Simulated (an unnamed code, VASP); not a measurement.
# Sn in two plane-wave programs, part 3 of 3

Wanted: the spread between two codes on one cell, functional and k mesh. The structure shown is the end of the unnamed-code relaxation below.

VASP 6.6.1 and the unnamed code.

So far: Starting point; the unnamed code: relaxation, LDA; VASP: single point, LDA.

### Step 3. VASP: single point, LDA (continued)

Level of this step: LDA; plane waves and PAW (Sn_d) (VASP).

Numbers of over 12 decimals in the logs are rounded to 6 here.

OUTCAR, selected parts (step 3):

```text
ion  position               nearest neighbor table
   1  0.500  0.500  0.500-   2 2.82   2 2.82   2 2.82   2 2.82
   2  0.750  0.750  0.750-   1 2.82   1 2.82   1 2.82   1 2.82

  LATTYP: Found a trigonal (rhomboedric) cell.
 ALAT       =     4.6037535928
 COS(alpha) =     0.4986780151

 Subroutine GETGRP returns: Found 12 space group operations
 (whereof  6 operations were pure point group operations)

The static configuration has the point symmetry C_3v.
 The point group associated with its full space group is D_3d.

   k-points           NKPTS =   1728   k-points in BZ     NKDIM =   1728   number of bands    NBANDS=     20

   dimension x,y,z NGX =    36 NGY =   36 NGZ =   36
   dimension x,y,z NGXF=    72 NGYF=   72 NGZF=   72

   ENCUT  =  500.0 eV  36.75 Ry    6.06 a.u.   8.39  8.39  8.39*2*pi/ulx,y,z

   NELECT =      28.0000    total number of electrons

 k-points in reciprocal lattice and weights: Points of the shifted mesh
   0.04166667  0.04166667  0.04166667       0.001
   0.04166667  0.04166667  0.12500000       0.001
   0.04166667  0.04166667  0.20833333       0.001
   0.04166667  0.04166667  0.29166667       0.001
   0.04166667  0.04166667  0.37500000       0.001
   0.04166667  0.04166667  0.45833333       0.001
   0.04166667  0.04166667  0.54166667       0.001
   0.04166667  0.04166667  0.62500000       0.001
   0.04166667  0.04166667  0.70833333       0.001
[...]
0.95833333  0.95833333  0.87500000       0.001
   0.95833333  0.95833333  0.95833333       0.001

 average (electrostatic) potential at core
       1-101.5137       2-101.5137

 E-fermi :   5.2573

 k-point     1 :       0.0417    0.0417    0.0417
  band No.  band energies     occupation
    ...
      8     -15.9889      2.00000
      9     -15.9764      2.00000
     10     -15.9764      2.00000
     11      -5.3046      2.00000
     12       4.1092      2.00000
     13       5.2905      0.00174
     14       5.2905      0.00174
     15       5.4978      0.00000
     16       7.4407      0.00000
     17       7.4407      0.00000
    ...

 k-point     2 :       0.0417    0.0417    0.1250
  band No.  band energies     occupation
    ...
     10     -15.9616      2.00000
     11      -5.2161      2.00000
     12       3.2972      2.00000
     13       4.9156      2.00000
     14       5.2228      1.99884
     15       5.8596      0.00000
     16       7.5359      0.00000
     17       7.5919      0.00000
     18       7.9964      0.00000
     19      10.6626      0.00000
    ...

 k-point     3 :       0.0417    0.0417    0.2083
  band No.  band energies     occupation
    ...
     10     -15.9494      2.00000
     11      -4.9987      2.00000
     12       2.1267      2.00000
     13       4.5439      2.00000
     14       4.9535      2.00000
     15       5.8547      0.00000
     16       7.8760      0.00000
     17       8.0630      0.00000
     18       8.8007      0.00000
     19      11.3845      0.00000
    ...

  Total       -0.3673847     -0.3673847     -0.3673847     -0.0000051     -0.0000051     -0.0000051
  in kB       -8.5143390     -8.5143390     -8.5143390     -0.0001193     -0.0001193     -0.0001193
  external PRESSURE =      -8.5143390 kB  Pullay stress =       0.0000000 kB

  energy-cutoff  :      500.00
  volume of cell :       69.13
      direct lattice vectors                 reciprocal lattice vectors
    -0.004302098  3.255343963  3.255343963    -0.153289463  0.153492311  0.153492311
     3.255343963 -0.004302098  3.255343963     0.153492311 -0.153289463  0.153492311
     3.255343963  3.255343963 -0.004302098     0.153492311  0.153492311 -0.153289463

 POSITION                                       TOTAL-FORCE (eV/Angst)
 -----------------------------------------------------------------------------------
      3.25211      3.25211      3.25211         0.000187      0.000187      0.000187
      4.88088      4.88088      4.88088        -0.000187     -0.000187     -0.000187
 -----------------------------------------------------------------------------------
    total drift:                                0.000000      0.000000      0.000000

  FREE ENERGIE OF THE ION-ELECTRON SYSTEM (eV)
  ---------------------------------------------------
  free  energy   TOTEN  =        -8.9311842673 eV

  energy  without entropy=       -8.9311839721  energy(sigma->0) =       -8.93118412

 total charge
# of ion       s       p       d       tot
------------------------------------------
    1        1.180   1.205   9.966  12.351
    2        1.180   1.205   9.966  12.351
--------------------------------------------------
tot          2.359   2.411  19.932  24.702

[... 3 further parts left out ...]
```

The run ends at a pressure of -0.85 GPa, with forces up to 3.2e-4 eV/Å.

### Step 4. Differences

Known differences besides the potentials themselves: the cutoff is 420 eV in the unnamed code and 500 eV in VASP; VASP's log shows a relativistic correction to its local exchange, the unnamed code's none; the unnamed code's pressure holds a Pulay correction, VASP's none. Total energies have different zeros and are not compared.

The two programs side by side:

| quantity | unnamed code | VASP | difference |
| --- | --- | --- | --- |
| pressure (GPa) | -0.86 | -0.85 | 0.00 |

### Step 5. What came out

```yaml
difference_in_pressure_single_point_lda: -0.0042 GPa
```

In words: The difference in pressure is -0.0042 GPa (single point, LDA), within the 1 GPa picked in this series as the mark of a large difference. Such differences can come from data sets, numerical settings and the points named under the comparisons, not from the functional's error against experiment.

What the underlying runs cost (LDA, Sn, 2 atoms, k-mesh 12×12×12), on shared hosts:

| program | run | cutoff | hardware | wall time |
| --- | --- | --- | --- | --- |
| VASP | SCF | 500 eV | 2 MPI ranks of Intel Xeon Platinum 8259CL at 2.50GHz (Skylake/Cascade Lake) | not given |
| unnamed code | cell relaxation | 420 eV | 4 threads of Arm Neoverse V1 | 15 s |

[Lines on the potential files, build, host, timing and source positions are cut from VASP's logs without a mark.]

[Logs are printed without paths, hosts, clocks, repeated set-up lines and the standing remarks that a program may print on its own settings, such as how far it seeks lower states.]

[Hosts, paths, dates, database ids (printed as entryN), source tags and the programs' standing remarks are cut or masked in the printed files.]

[VASP runs that did not converge can be left out without a line of their own.]
